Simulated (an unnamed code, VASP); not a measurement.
# AlH3: VASP beside the unnamed code, part 2 of 2

One calculation is typed for both programs; each brings its own data sets. How far apart do they land? The cell is taken from a series of runs on this material, whose earlier steps may have relaxed, scaled, displaced or heated it; both programs get it as it stands.

VASP 6.6.1 and the unnamed code.

So far: The starting structure; VASP: G0W0 gap, PBE0.

### Step 3. The unnamed code: G0W0 gap, PBE0

Level of this step: the unnamed code beside VASP: G0W0 on Kohn-Sham DFT, plane waves, PBE0 (unnamed code).

The unnamed code runs on its default PAW (the set named soft_2) files.

The same cell, functional and mesh now go to the unnamed code, which takes its cutoff from its data sets.

File input.yaml:

```yaml
crystal:
  lattice:
    - [0.0, 4.48935055, 4.48935055]
    - [4.48935055, 0.0, 4.48935055]
    - [4.48935055, 4.48935055, 0.0]
  atoms:
    - { symbol: Al, position: [0.625, 0.125, 0.125] }
    - { symbol: Al, position: [0.125, 0.625, 0.125] }
    - { symbol: Al, position: [0.125, 0.125, 0.625] }
    - { symbol: Al, position: [0.125, 0.125, 0.125] }
    - { symbol: H, position: [0.80509041, 0.80509041, 0.19490959] }
    - { symbol: H, position: [0.19490959, 0.19490959, 0.80509041] }
    - { symbol: H, position: [0.80509041, 0.19490959, 0.80509041] }
    - { symbol: H, position: [0.19490959, 0.80509041, 0.19490959] }
    - { symbol: H, position: [0.19490959, 0.80509041, 0.80509041] }
    - { symbol: H, position: [0.80509041, 0.19490959, 0.19490959] }
    - { symbol: H, position: [0.44490959, 0.44490959, 0.05509041] }
    - { symbol: H, position: [0.05509041, 0.05509041, 0.44490959] }
    - { symbol: H, position: [0.44490959, 0.05509041, 0.44490959] }
    - { symbol: H, position: [0.05509041, 0.44490959, 0.05509041] }
    - { symbol: H, position: [0.05509041, 0.44490959, 0.44490959] }
    - { symbol: H, position: [0.44490959, 0.05509041, 0.05509041] }
kpoints:
  mp_grid: { grid: [4, 4, 4] }
hamiltonian:
  xc: pbe0
scf:
  occupations: { method: fixed }
gw:
  n_empty_bands: 386
  ecut_chi: 96
  qp_bands: [v4, c4]
  qp_kpoints: band_edges
  screening: { model: contour_deformation }
```

On the command line:

```console
dft run input.yaml --threads 3 --pin off --max-ram 92160MiB --backend cuda --events-out ev --progress --plain --runs-dir out --devices 1 --max-vram 13GiB
```

Numbers of over 12 decimals in the logs are rounded to 6 here.

The program printed:

```text
GPUs: using 1 of 1 available (devices: 1).
Engine: dft, x86_64-unknown-linux-gnu
Pseudopotentials: kind: paw
Pseudopotential: Al, paw, valence charge 3, recommended cutoff 420 eV (normal), Al.paw
Pseudopotential: H, paw, valence charge 1, recommended cutoff 420 eV (normal), H.paw
Functional definition: PBE0
  parameter a = 0.25
  parameter kappa = 0.804
  parameter beta = 0.066725
  exchange = (1 - a)*pbe_x(kappa = kappa, mu = beta*pi^2/3) + a*exact_x
  correlation = pbe_c(beta = beta)
davidson cushion auto → on  (no smearing: the cushion is to keep the highest requested band from converging to the state above it; pin scf.eigensolver.cushion to override)
device memory: the entry about to start is reckoned to put 2.3 GiB on a device that reports 33.3 GiB free (of which the cap on the GPU budget leaves the run 13.0 GiB)
GPU FFT provider: cuFFT
GPU libraries: cuBLAS 13.8.2, cuFFT 12.4.0, cuSOLVER 12.3.4
Crystal: 16 atoms, lattice volume = 180.959 Å³
Basis set: ecut = 420 eV, 3527 PW (Γ)
Bands: 28, of which v1, the nominal top of the filled ones, is band 12 counted from 1 (11 counted from 0)
Symmetry: 48 space group operations
Space group: Fd-3m (ITA 227), of the structure as read, at distance tolerance 5.7e-5 Å
k-points: 8 of 64
Non-local potential: Al, projectors of the file, l = 0: 2, l = 1: 2, l = 2: 1
Non-local potential: H, projectors of the file, l = 0: 2, l = 1: 1
PAW form: soft (Blöchl's): semilocal exchange-correlation on the pseudo side does not see the compensation charge
PAW frozen core: Al, regenerated for the run's functional, and the local potential with it (the file was generated under x = pbe(κ = 0.804, μ = 0.219515), c = pbe(β = 0.066725))
PAW one-centre angular grid: Al, 110 points (default); XC on 64 Gauss nodes
PAW one-centre angular grid: H, 110 points (default); XC on 64 Gauss nodes
Initial density: superposition of atomic densities (neutral atoms: chi_scale 0, normalization atom), corrected by the library's trained network
Initial wavefunctions: pseudopotential atomic-orbital guess
GPU buffer pool allocated for 91125 grid points (all kernels)
GPU transforms: local potential and band sums: pruned to the plane-wave sphere, on 45×45×45
Functional: x = pbe(κ = 0.804, μ = 0.219515), c = pbe(β = 0.066725), warm-up for x = 0.75 pbe(κ = 0.804, μ = 0.219515) + 0.25 exact, c = pbe(β = 0.066725)
SCF iter   1: F=—  HF=-2340.625734 eV  |F-HF|=—  |Δ(HF+E_count)|=         —  Δρ=1.75e-3  dr2=4.10e-3  ethr=1.77e-3  ⟨swp⟩=8.9  Hψ=1321  notcnv=0
preconditioner: auto → none  [insulator: Δε(μ)=3.248 eV  Ē_g=10.992 eV  n_scr=14 (ndim 8)  ℏωp=13.5 eV  f_vac=0.153]
SCF iter   2: F=-2340.632041 eV  HF=-2340.630963 eV  |F-HF|=1.08e-3  |Δ(HF+E_count)|=   5.23e-3  Δρ=8.32e-4  dr2=8.82e-4  ethr=1.71e-5  ⟨swp⟩=4.8  Hψ=740  notcnv=0
SCF 1 stopped early in 2 iterations: F = -2340.632041 eV  dr2 = 8.82e-4
  greatest PAW one-centre occupation: 0.389 electrons in one spin orbital (limit 2), on the Al atom at site 1 (counted from 0), in its partial waves of l = 0
device memory: the entry about to start is reckoned to put 2.9 GiB on a device that reports 39.0 GiB free (of which the cap on the GPU budget leaves the run 13.0 GiB)
GPU FFT provider: cuFFT
GPU libraries: cuBLAS 13.8.2, cuFFT 12.4.0, cuSOLVER 12.3.4
Initial density: handed on by an earlier stage of this run
Initial wavefunctions: those handed on with the density
GPU buffer pool allocated for 91125 grid points (all kernels)
GPU transforms: local potential and band sums: pruned to the plane-wave sphere, on 45×45×45
Functional: x = 0.75 pbe(κ = 0.804, μ = 0.219515) + 0.25 exact, c = pbe(β = 0.066725)
Exchange kernel: α = 0.2500, full range, Wigner–Seitz truncation, v(0) = 17745.4011 eV·Å³, q-mesh 4×4×4, nearest image of the exchange supercell L = 25.40 Å, pair-density grid 24×24×24, without the augmentation charges, whose exchange is taken in its separable form by FFT convolution over the k-point mesh (sized by the pseudopotential files, 36×36×36 at the most), smooth part of the exact exchange by density-matrix convolution in up to 2.63 GiB of GPU memory as planned if the GPU has room (build and FFT work areas not counted)
Frozen-core exchange: fock
SCF iter   1: F=—  HF=-2343.622157 eV  |F-HF|=—  |Δ(HF+E_count)|=         —  Δρ=2.15e-3  dr2=8.39e-3  ethr=3.68e-5  ⟨swp⟩=7.8  Hψ=1082  notcnv=0
preconditioner: auto → none  [insulator: Δε(μ)=5.048 eV  Ē_g=13.302 eV  n_scr=14 (ndim 8)  ℏωp=13.5 eV  f_vac=0.152]
SCF iter   2: F=—  HF=-2343.619302 eV  |F-HF|=—  |Δ(HF+E_count)|=   2.86e-3  Δρ=1.00e-3  dr2=3.31e-3  ethr=3.18e-5  ⟨swp⟩=3.0  Hψ=541  notcnv=0
SCF iter   3: F=—  HF=-2343.630280 eV  |F-HF|=—  |Δ(HF+E_count)|=   1.10e-2  Δρ=4.13e-4  dr2=3.30e-4  ethr=5.25e-6  ⟨swp⟩=4.0  Hψ=724  notcnv=0
iter 4 solved again at ethr=9.18e-8 eV; its pass at ethr=1.17e-6 eV (dr2=2.20e-5 eV) is discarded
[...]
Exchange-term sweep: 1 of 8 (spin, k) points
Exchange-term sweep: 2 of 8 (spin, k) points
Exchange-term sweep: 3 of 8 (spin, k) points
Exchange-term sweep: 4 of 8 (spin, k) points
Exchange-term sweep: 5 of 8 (spin, k) points
Exchange-term sweep: 6 of 8 (spin, k) points
Exchange-term sweep: 7 of 8 (spin, k) points
Exchange-term sweep: 8 of 8 (spin, k) points
G₀W₀ screening: q 1/8
[... further progress lines ...]
device memory: the entry about to start is reckoned to put 0.5 GiB on a device that reports 36.1 GiB free (of which the cap on the GPU budget leaves the run 13.0 GiB)
NSCF: frozen V_eff on 1 k-points
hybrid SCF converged: 2 outer / 7 inner (+2 warm-up), last move |dexx| = 9.20e-8 eV, tail = 7.47e-8 eV
Stability not checked: this state was not tested for a lower state beside it, because the functional holds exact exchange (a hybrid, or Hartree-Fock), whose exchange loop this test does not read (fock_operator; see scf.lower_state_search)
Free energy (F): -2343.630442 eV
Frozen-core exchange: fock
Harris-Foulkes:  -2343.630442 eV  (|F-HF|=4.59e-9)
Internal energy: -2343.630442 eV  (E = F + TS)
E sigma→0 (E₀):  -2343.630442 eV
Fermi energy:    -1.232382 eV
--- Per-component energies (eV) ---
  E_band       = -130.586830
  E_kinetic    = 269.055794
  E_local      = -410.454487  (includes V_loc(G=0)·N_el)
  E_nonlocal   = 55.083956
  E_hartree    = 136.325307
  E_xc         = -209.140025
  E_vxc        = -201.716811  (∫ρ·V_xc dr)
  E_exx        = -47.484312  (= α·E_x^exact, valence–valence)
  E_paw        = -1892.160465  (= ΣΔE_a)
  E_vpaw       = -20.221437  (= ΣTr[D̂ρ^β])
  E_aug_tail   = -0.015810  (compensation charges beyond the density's cutoff)
  E_ewald      = -244.664101
  E_core_change = -0.176301  (= ΣΔE_core)
  E_smearing   = -0.000000  (= −TS)
  E_closure    = 0.000000  (closes the sum)
  Σ components = -2343.630442   (vs F -2343.630442, Δ=4.55e-13)
--- Band table (eV; the first three rows and the last of 8) ---
  k-point 0: bands = [... 8 lower, -5.0507, -5.0507, -1.2324, -1.2324, 4.0291, 5.5487, 5.5487, 5.5487, ... 9 higher]
  k-point 1: bands = [... 8 lower, -4.5059, -4.1340, -1.7223, -1.7223, 4.6055, 5.1079, 5.9989, 6.1368, ... 9 higher]
  k-point 2: bands = [... 8 lower, -3.5351, -3.0727, -2.5943, -2.5943, 4.2527, 5.0292, 6.0496, 6.0496, ... 9 higher]
  k-point 7: bands = [... 8 lower, -3.2528, -3.2528, -2.4283, -2.4283, 4.1562, 4.1562, 5.9440, 5.9440, ... 9 higher]
  guard bands above this table: 3 of the run's 28 bands. The solve was not asked for them (output.publish_guard_bands: true or output.eigenvalues: true publishes all)
--- G₀W₀: contour deformation, 5 samples at zero and on the imaginary axis and 2 off it, 64 q-points, 386 empty bands' worth ---
  eigenvalues of the whole cell's RPA ε∞ on this k-mesh (on a slab, of 1 + 4πα/V) = 2.5646, 2.5646, 2.5646; static W/v taken at q = 0 is 0.389931
  bands read: the sum over 398 bands ends inside a degenerate multiplet in 2 slots, whose members it reads at an even weight; the widest, k=0: bands 398 to 400 (counted from 1) at 1/3 each
  gw.qp_kpoints: band_edges: 8 of 8 stored k-points solved, in 1 pass; an edge of the gap read off the rows below is read off those points alone
    ik  band        ε_KS         Σx   Σc(E_QP)       V_xc       Z   E_QP_lin       E_QP  E_QP is
     0     9     -5.0507   -16.6185     2.5135   -13.3401  0.7931    -5.8231    -5.8156  root
     0    10     -5.0507   -16.6185     2.5135   -13.3401  0.7931    -5.8231    -5.8156  root
     0    11     -1.2324   -15.9815     1.6324   -13.6360  0.8230    -1.9494    -1.9454  root
     0    12     -1.2324   -15.9815     1.6324   -13.6360  0.8230    -1.9494    -1.9454  root
     0    13      4.0291    -2.8566    -2.9570    -5.9323  0.8626     4.1479     4.1478  root
     0    14      5.5487    -3.3646    -3.1381    -6.7248  0.8534     5.7711     5.7706  root
     0    15      5.5487    -3.3646    -3.1381    -6.7248  0.8534     5.7711     5.7706  root
     0    16      5.5487    -3.3646    -3.1381    -6.7248  0.8534     5.7711     5.7706  root
     1     9     -4.5059   -16.3257     2.3073   -13.2785  0.7991    -5.2524    -5.2459  root
     1    10     -4.1340   -16.1068     2.1050   -13.2978  0.8046    -4.8435    -4.8380  root
     1    11     -1.7223   -15.9293     1.6959   -13.5206  0.8205    -2.4393    -2.4351  root
     1    12     -1.7223   -15.9293     1.6959   -13.5206  0.8205    -2.4393    -2.4351  root
     1    13      4.6055    -3.0211    -3.0452    -6.2226  0.8589     4.7620     4.7618  root
     1    14      5.1079    -4.0457    -3.0379    -7.3089  0.8534     5.3336     5.3331  root
     1    15      5.9989    -4.6504    -3.3799    -8.4054  0.8428     6.3752     6.3740  root
     1    16      6.1368    -4.5034    -3.2725    -8.1057  0.8436     6.4676     6.4666  root
     2     9     -3.5351   -16.2088     2.0807   -13.3869  0.8079    -4.2820    -4.2763  root
     2    10     -3.0727   -16.0633     1.9045   -13.4324  0.8134    -3.8040    -3.7990  root
     2    11     -2.5943   -15.8246     1.8127   -13.3088  0.8153    -3.3020    -3.2974  root
     2    12     -2.5943   -15.8246     1.8127   -13.3088  0.8153    -3.3020    -3.2974  root
     2    13      4.2527    -5.8639    -3.1958    -9.5250  0.8458     4.7195     4.7180  root
     2    14      5.0292    -2.5598    -2.9847    -5.6336  0.8621     5.1184     5.1183  root
     2    15      6.0496    -7.0778    -3.4628   -11.0995  0.8287     6.6112     6.6084  root
     2    16      6.0496    -7.0778    -3.4628   -11.0995  0.8287     6.6112     6.6084  root
[...]
7     9     -3.2528   -16.1113     2.0054   -13.3731  0.8099    -3.9910    -3.9856  root
     7    10     -3.2528   -16.1113     2.0054   -13.3731  0.8099    -3.9910    -3.9856  root
     7    11     -2.4283   -15.9423     1.7909   -13.4289  0.8174    -3.1555    -3.1509  root
     7    12     -2.4283   -15.9423     1.7909   -13.4289  0.8174    -3.1555    -3.1509  root
     7    13      4.1562    -6.7067    -3.1659   -10.3880  0.8418     4.6734     4.6716  root
     7    14      4.1562    -6.7067    -3.1659   -10.3880  0.8418     4.6734     4.6716  root
     7    15      5.9440    -5.2664    -3.5647    -9.3404  0.8358     6.4555     6.4533  root
     7    16      5.9440    -5.2664    -3.5647    -9.3404  0.8358     6.4555     6.4533  root
```

Elapsed: 58 s, on 1 × NVIDIA H100 80GB HBM3 (shared by up to 6 runs) with 3 threads of AMD EPYC 7R13 (Zen 3), shared host; peak memory 1.7 GiB.

### Step 4. Comparison

Known differences besides the potentials themselves: exact exchange at q = 0 is treated differently, which shows on coarse meshes; VASP keeps PBE cores, the unnamed code makes them for the functional; fixed occupations in the unnamed code, narrow Gaussian smearing in VASP; the cutoff is 420 eV in the unnamed code and 320 eV in VASP; the unnamed code integrates over frequency by contour deformation, VASP on a grid of NOMEGA points; the unnamed code's G0W0 levels solve the quasiparticle equation, VASP's are linearised. Total energies have different zeros and are not compared.

Compared:

| quantity | unnamed code | VASP | difference |
| --- | --- | --- | --- |
| G0W0 gap on the mesh (eV) | 6.09 | 6.00 | +0.10 |
| Kohn-Sham gap under it (eV) | 5.08 | 4.99 | +0.08 |

### Step 5. What came out

```yaml
difference_in_g0w0_gap_on_the_mesh_g0w0_gap_pbe0: 0.098 eV
```

The difference in G0W0 gap on the mesh is 0.098 eV (G0W0 gap, PBE0). How closely two codes agree says nothing of how well the functional describes the real material.

[Lines on the potential files, build, host, timing and source positions are cut from VASP's logs without a mark.]

[Logs are printed without paths, hosts, clocks, repeated set-up lines and the standing remarks that a program may print on its own settings, such as how far it seeks lower states.]

[Hosts, paths, dates, database ids (printed as entryN), source tags and the programs' standing remarks are cut or masked in the printed files.]

[VASP runs that did not converge can be left out without a line of their own.]
